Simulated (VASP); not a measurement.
# Cr2B3 (Pmmn) in VASP: single point with PBEsol

Aim: the single point of Cr2B3 with PBEsol.

Program: VASP 6.6.1. These are calculated values, not measurements. Logs are shortened: lines on timing, memory, paths and dates and some standing lists are left out, and cuts for length are marked.

## 1. The cell of the first run

Symmetry: Pmmn, No. 59, orthorhombic system. Conventional cell: a = 2.894 Å, b = 2.929 Å, c = 19.043 Å, α = 90.00°, β = 90.00°, γ = 90.00°. Within 3.0 Å of Cr (site symmetry mm2) lie 6 B at 2.10 to 2.13 Å and 6 Cr at 2.78 to 2.93 Å. Within 3.0 Å of Cr (site symmetry mm2) lie 7 B at 2.10 to 2.24 Å and 10 Cr at 2.67 to 2.93 Å. Cr (site symmetry mm2) has 12 B at 2.23 to 2.33 Å and 8 Cr at 2.78 to 2.98 Å within 3.0 Å. Within 3.0 Å of Cr (site symmetry mm2) lie 12 B at 2.23 to 2.33 Å and 8 Cr at 2.78 to 2.98 Å. Within 2.3 Å of B (site symmetry mm2) lie 3 B at 1.70 to 1.72 Å and 6 Cr at 2.23 to 2.25 Å. Within 2.3 Å of B (site symmetry mm2) lie 3 B at 1.70 to 1.72 Å and 6 Cr at 2.23 to 2.25 Å. Within 2.4 Å of B (site symmetry mm2) lie 2 B at 1.76 Å and 6 Cr at 2.13 to 2.33 Å. B (site symmetry mm2) has 2 B at 1.76 Å and 7 Cr at 2.13 to 2.33 Å within 2.4 Å.

## 2. Single point, PBEsol (the distance across one plane changed)

Contents of INCAR:

```
SYSTEM = Cr2B3
PREC = Accurate
ENCUT = 520
EDIFF = 1E-7
ISMEAR = 0
SIGMA = 0.15
LREAL = Auto
LASPH = .True.
NELM = 80
ALGO = Fast
ISIF = 2
LWAVE = .False.
LCHARG = .False.
GGA = PS
NBANDS = 82
```

Contents of KPOINTS:

```
regular mesh
0
Gamma
  13 13 3
  0 0 0
```

Contents of POSCAR:

```
Cr2B3
1.0
   -2.8939120947      0.0000000000      0.0000000000
    0.0000000000      0.0000000000     -2.9288448590
    0.0000000000    -19.0425395013      0.0000000000
Cr B
8 12
Direct
    0.0000000000      0.2500000000      0.0445271477
    0.5000000000      0.2500000000      0.5182701456
    0.0000000000      0.7500000000      0.4292158502
    0.5000000000      0.7500000000      0.9029588481
    0.0000000000      0.2500000000      0.3049732540
    0.5000000000      0.2500000000      0.7787162519
    0.0000000000      0.7500000000      0.1687697439
    0.5000000000      0.7500000000      0.6425127417
    0.0000000000      0.2500000000      0.6881746715
    0.5000000000      0.2500000000      0.2144316736
    0.0000000000      0.7500000000      0.7330543221
    0.5000000000      0.7500000000      0.2593113243
    0.0000000000      0.2500000000      0.8744946784
    0.5000000000      0.2500000000      0.4007516805
    0.0000000000      0.7500000000      0.5467343153
    0.5000000000      0.7500000000      0.0729913174
    0.0000000000      0.2500000000      0.5978395526
    0.5000000000      0.2500000000      0.1240965547
    0.0000000000      0.7500000000      0.8233894411
    0.5000000000      0.7500000000      0.3496464432
```

Potentials or basis: VASP PAW PBE potentials, release 64 (Cr_pv, B).

The run is started by

```bash
$ cat potpaw_PBE.64/Cr_pv/POTCAR potpaw_PBE.64/B/POTCAR > POTCAR
$ mpirun -np 1 vasp_std > vasp.out
```

OUTCAR:

```text
SYSTEM = Cr2B3
   PREC = Accurate
   ENCUT = 520
   EDIFF = 1E-7
   ISMEAR = 0
   LREAL = Auto
   LASPH = .True.
   NELM = 80
   ISIF = 2
   GGA = PS

 ion  position               nearest neighbor table
   1  0.000  0.250  0.045-  18 2.10  18 2.10  16 2.13  16 2.13  16 2.13  16 2.13   7 2.78   7 2.78

   2  0.500  0.250  0.518-  17 2.10  17 2.10  15 2.13  15 2.13  15 2.13  15 2.13  14 2.24   3 2.67
                             3 2.67   3 2.67   3 2.67   8 2.78   8 2.78
   3  0.000  0.750  0.429-  20 2.10  20 2.10  14 2.13  14 2.13  14 2.13  14 2.13  15 2.24   2 2.67
                             2 2.67   2 2.67   2 2.67   5 2.78   5 2.78
   4  0.500  0.750  0.903-  19 2.10  19 2.10  13 2.13  13 2.13  13 2.13  13 2.13   6 2.78   6 2.78

   5  0.000  0.250  0.305-  20 2.23  20 2.23  20 2.23  20 2.23  12 2.23  12 2.23  12 2.23  12 2.23
                            10 2.25  10 2.25  14 2.33  14 2.33   3 2.78   3 2.78   7 2.98   7 2.98
   6  0.500  0.250  0.779-  19 2.23  19 2.23  19 2.23  19 2.23  11 2.23  11 2.23  11 2.23  11 2.23
                             9 2.25   9 2.25  13 2.33  13 2.33   4 2.78   4 2.78   8 2.98   8 2.98
   7  0.000  0.750  0.169-  18 2.23  18 2.23  18 2.23  18 2.23  10 2.23  10 2.23  10 2.23  10 2.23
                            12 2.25  12 2.25  16 2.33  16 2.33   1 2.78   1 2.78   5 2.98   5 2.98
   8  0.500  0.750  0.643-  17 2.23  17 2.23  17 2.23  17 2.23   9 2.23   9 2.23   9 2.23   9 2.23
                            11 2.25  11 2.25  15 2.33  15 2.33   2 2.78   2 2.78   6 2.98   6 2.98
   9  0.000  0.250  0.688-  11 1.70  11 1.70  17 1.72   8 2.23   8 2.23   8 2.23   8 2.23   6 2.25
                             6 2.25
  10  0.500  0.250  0.214-  12 1.70  12 1.70  18 1.72   7 2.23   7 2.23   7 2.23   7 2.23   5 2.25
                             5 2.25
  11  0.000  0.750  0.733-   9 1.70   9 1.70  19 1.72   6 2.23   6 2.23   6 2.23   6 2.23   8 2.25
                             8 2.25
  12  0.500  0.750  0.259-  10 1.70  10 1.70  20 1.72   5 2.23   5 2.23   5 2.23   5 2.23   7 2.25
[... 9 lines left out ...]
  17  0.000  0.250  0.598-   9 1.72  15 1.76  15 1.76   2 2.10   2 2.10   8 2.23   8 2.23   8 2.23
                             8 2.23
  18  0.500  0.250  0.124-  10 1.72  16 1.76  16 1.76   1 2.10   1 2.10   7 2.23   7 2.23   7 2.23
                             7 2.23
  19  0.000  0.750  0.823-  11 1.72  13 1.76  13 1.76   4 2.10   4 2.10   6 2.23   6 2.23   6 2.23
                             6 2.23
  20  0.500  0.750  0.350-  12 1.72  14 1.76  14 1.76   3 2.10   3 2.10   5 2.23   5 2.23   5 2.23
                             5 2.23

  LATTYP: Found a simple orthorhombic cell.
 ALAT       =     2.8939120947
 B/A-ratio  =     1.0120711214
 C/A-ratio  =     6.5802066124

  Lattice vectors:

 A1 = (  -2.8939120947,   0.0000000000,   0.0000000000)
 A2 = (   0.0000000000,   0.0000000000,  -2.9288448590)
 A3 = (   0.0000000000, -19.0425395013,   0.0000000000)

Analysis of symmetry for initial positions (statically):
=====================================================================
 Subroutine PRICEL returns:
 Original cell was already a primitive cell.

 Routine SETGRP: Setting up the symmetry group for a
 simple orthorhombic supercell.

 Subroutine GETGRP returns: Found  8 space group operations
 (whereof  2 operations were pure point group operations)
 out of a pool of  8 trial point group operations.

The static configuration has the point symmetry C_1h.
 The point group associated with its full space group is D_2h.

Analysis of symmetry for dynamics (positions and initial velocities):
=====================================================================
 Subroutine PRICEL returns:
 Original cell was already a primitive cell.

 Routine SETGRP: Setting up the symmetry group for a
 simple orthorhombic supercell.

 Subroutine GETGRP returns: Found  8 space group operations
 (whereof  2 operations were pure point group operations)
 out of a pool of  8 trial point group operations.

The dynamic configuration has the point symmetry C_1h.
 The point group associated with its full space group is D_2h.

 Subroutine INISYM returns: Found  8 space group operations
 (whereof  2 operations are pure point group operations),
 and found     1 'primitive' translations

----------------------------------------------------------------------------------------

                                     Primitive cell

  volume of cell :     161.4011

  direct lattice vectors                    reciprocal lattice vectors
    -2.893912095  0.000000000  0.000000000    -0.345552998  0.000000000  0.000000000
[... 63 lines left out ...]
     0.000000000  0.000000000 -0.026263964     0.000000000  0.076923077  0.000000000
     0.000000000 -0.017504668  0.000000000     0.000000000  0.000000000  0.333333333

  Length of vectors
     0.026581000  0.026263964  0.017504668

  Shift w.r.t. Gamma in fractional coordinates (k-lattice)
     0.000000000  0.000000000  0.000000000

 Subroutine IBZKPT returns following result:
 ===========================================

 Found     98 irreducible k-points:

 Following reciprocal coordinates:
            Coordinates               Weight
  0.000000  0.000000  0.000000      1.000000
  0.076923  0.000000  0.000000      2.000000
  0.153846  0.000000  0.000000      2.000000
  0.230769  0.000000  0.000000      2.000000
  0.307692  0.000000  0.000000      2.000000
  0.384615  0.000000  0.000000      2.000000
[... 16 lines left out ...]
  0.076923  0.230769  0.000000      4.000000
  0.153846  0.230769  0.000000      4.000000
 [... further k-points ...]
   k-points           NKPTS =     98   k-points in BZ     NKDIM =     98   number of bands    NBANDS=     82
   number of dos      NEDOS =    301   number of ions     NIONS =     20
   total plane-waves  NPLWV =  82944
   dimension x,y,z NGX =    24 NGY =   24 NGZ =  144
   dimension x,y,z NGXF=    48 NGYF=   48 NGZF=  288
   ions per type =               8  12
   NGX,Y,Z   is equivalent  to a cutoff of  13.79, 13.62, 12.57 a.u.
   NGXF,Y,Z  is equivalent  to a cutoff of  27.57, 27.25, 25.14 a.u.
 SYSTEM =  Cr2B3
   PREC   = accura    normal or accurate (medium, high low for compatibility)
   ISTART =      0    job   : 0-new  1-cont  2-samecut
   ICHARG =      2    charge: 1-file 2-atom 10-const
   ISPIN  =      1    spin polarized calculation?
   LNONCOLLINEAR =      F non collinear calculations
   LSORBIT =      F    spin-orbit coupling
   LASPH  =      T    aspherical Exc in radial PAW
   ENCUT  =  520.0 eV  38.22 Ry    6.18 a.u.   5.38  5.45 35.41*2*pi/ulx,y,z
   NELM   =     80;   NELMIN=  2; NELMDL= -5     # of ELM steps
   EDIFF  = 0.1E-06   stopping-criterion for ELM
   LREAL  =      T    real-space projection
   EDIFFG = 0.1E-05   stopping-criterion for IOM
   NSW    =      0    number of steps for IOM
   IBRION =     -1    ionic relax: 0-MD 1-quasi-New 2-CG
   NFREE  =      0    steps in history (QN), initial steepest desc. (CG)
   ISIF   =      2    stress and relaxation
   ISYM   =      2    0-nonsym 1-usesym 2-fastsym
   POTIM  = 0.5000    time-step for ionic-motion
   TEBEG  =    0.0;   TEEND  =   0.0 temperature during run
   PSTRESS=    0.0 pullay stress
   NELECT =     132.0000    total number of electrons
   NUPDOWN=      -1.0000    fix difference up-down
   EMIN   =  10.00;   EMAX   =-10.00  energy-range for DOS
   EFERMI =   0.00;   METHOD = LEGACY
   ISMEAR =     0;   SIGMA  =   0.15  broadening in eV -4-tet -1-fermi 0-gaus
   EFERMI_NEDOS =   21; number of points for ismear=-14 and -15
   IALGO  =     68    algorithm
   IMIX   =      4    mixing-type and parameters
     AMIX     =   0.40;   BMIX     =  1.00
     AMIX_MAG =   1.60;   BMIX_MAG =  1.00
  volume/ion in A,a.u.               =       8.07        54.46
  Fermi-wavevector in a.u.,A,eV,Ry     =   1.530960  2.893096 31.889875  2.343840
  Thomas-Fermi vector in A             =   2.638371
   LORBIT       =      0    0 simple, 1 ext, 2 COOP (PROOUT), +10 PAW based schemes
   GGA     = PS    functional components
   LHFCALC =     F    Hartree Fock is set to
   AEXX    =    0.0000 exact exchange contribution
   IVDW    =     0    specifies the selected vdW correction
   LEPSILON=     F    determine dielectric tensor
   LRPA    =     F    only Hartree local field effects (RPA)
 non-spin polarized calculation
 RMM-DIIS sequential band-by-band and
 Gauss-broadening in eV      SIGMA  =   0.15
  energy-cutoff  :      520.00
  volume of cell :      161.40
 maximum number of plane-waves:      4395
 NGX is ok and might be reduce to    24
   NGX = 11   NGY = 11   NGZ = 71

 number of electron     132.0000012 magnetization

 Free energy of the ion-electron system (eV)
  ---------------------------------------------------
  ext. energy  EPLUGINS =         0.00000000
  ---------------------------------------------------
  free energy    TOTEN  =      -174.25636524 eV

  energy without entropy =     -174.11059159  energy(sigma->0) =     -174.18347842

 E-fermi :  10.4093     XC(G=0): -13.3960

 val. band max:       10.4083202192   @ k =   0.0769   0.3077   0.3333
 cond. band min:      10.4100658695   @ k =   0.0769   0.2308   0.3333
 fundamental gap:      0.0017456502
 Fermi energy:        10.4093334116

 k-point     1 :       0.0000    0.0000    0.0000
  band No.  band energies     occupation
      1     -33.2053      2.00000
      2     -33.2053      2.00000
      3     -33.1876      2.00000
      4     -33.1861      2.00000
      5     -33.1859      2.00000
      6     -33.1835      2.00000
[... 1933 lines left out ...]
     77      11.5080      0.00000
     78      11.6877      0.00000

 [... further k-points ...]

 [bands above 78 left out]

------------------------ aborting loop because EDIFF is reached ----------------------------------------

  FORCE on cell =-STRESS in cart. coord.  units (eV):
  Direction    XX          YY          ZZ          XY          YZ          ZX
  --------------------------------------------------------------------------------------
  -------------------------------------------------------------------------------------
  Total       -2.3187275     -7.5413458     -3.0781757      0.0000000     -0.0000000      0.0000000
  in kB      -23.0172651    -74.8605254    -30.5560649      0.0000000     -0.0000000      0.0000000
  external PRESSURE =     -42.8112851 kB  Pullay stress =       0.0000000 kB

 VOLUME and BASIS-vectors are now :
 -----------------------------------------------------------------------------
  energy-cutoff  :      520.00
  volume of cell :      161.40
      direct lattice vectors                 reciprocal lattice vectors
    -2.893912095  0.000000000  0.000000000    -0.345552998  0.000000000  0.000000000
     0.000000000  0.000000000 -2.928844859     0.000000000  0.000000000 -0.341431536
     0.000000000-19.042539501  0.000000000     0.000000000 -0.052514004  0.000000000

 POSITION                                       TOTAL-FORCE (eV/Angst)
 -----------------------------------------------------------------------------------
      0.00000     -0.84791     -0.73221         0.000000      0.661184     -0.000000
     -1.44696     -9.86918     -0.73221        -0.000000      0.081151     -0.000000
      0.00000     -8.17336     -2.19663         0.000000     -0.081151      0.000000
     -1.44696    -17.19463     -2.19663         0.000000     -0.661184      0.000000
      0.00000     -5.80747     -0.73221         0.000000     -0.055306      0.000000
     -1.44696    -14.82873     -0.73221        -0.000000      0.075922      0.000000
[... 12 lines left out ...]
      0.00000    -15.67943     -2.19663         0.000000     -0.791825     -0.000000
     -1.44696     -6.65816     -2.19663         0.000000      0.014183      0.000000
 -----------------------------------------------------------------------------------
    total drift:                               -0.000000     -0.000011     -0.000000

  FREE ENERGIE OF THE ION-ELECTRON SYSTEM (eV)
  ---------------------------------------------------
  free  energy   TOTEN  =      -174.2563652395 eV

  energy  without entropy=     -174.1105915939  energy(sigma->0) =     -174.18347842
```

Wall time 2.2 h (1 thread of Oxide Virtual Turin-like, shared host); peak memory 0.79 GiB.

What came out:

- Free energy: -174.2564 eV
- Pressure: -4.3 GPa
- Largest force: 0.792 eV/Å
- Band gap on the k mesh: zero (bands 66 and 67 overlap by 1.08 eV)

Forces in eV/Å, atoms in the order of the input:
```
Cr   0.000  0.661  0.000
Cr   0.000  0.081  0.000
Cr   0.000 -0.081  0.000
Cr   0.000 -0.661  0.000
Cr   0.000 -0.055  0.000
Cr   0.000  0.076  0.000
Cr   0.000 -0.076  0.000
Cr   0.000  0.055  0.000
B    0.000 -0.029  0.000
B    0.000  0.011  0.000
B    0.000 -0.011  0.000
B    0.000  0.029  0.000
B    0.000 -0.591  0.000
B    0.000  0.002  0.000
B    0.000 -0.002  0.000
B    0.000  0.591  0.000
B    0.000 -0.014  0.000
B    0.000  0.792  0.000
B    0.000 -0.792  0.000
B    0.000  0.014  0.000
```

Stress tensor (GPa, compression positive):
```
-2.30  0.00  0.00
 0.00 -7.49  0.00
 0.00  0.00 -3.06
```

Levels at points of the mesh, in eV from the Fermi level:
| k point | band 64 | band 65 | band 66 | band 67 | band 68 | band 69 | band 70 | band 71 |
| --- | --- | --- | --- | --- | --- | --- | --- | --- |
| (0.00, 0.00, 0.00) | -0.38 | -0.34 | -0.31 | 0.00 | 0.13 | 0.43 | 0.43 | 0.43 |

Caveat: the cell differs from its parent crystal (the distance across one plane changed); the stress differs along the axes, from -7 to -2 GPa; the PAW data sets were made with another functional, which shifts forces and pressure a little; the run has no spin polarisation.
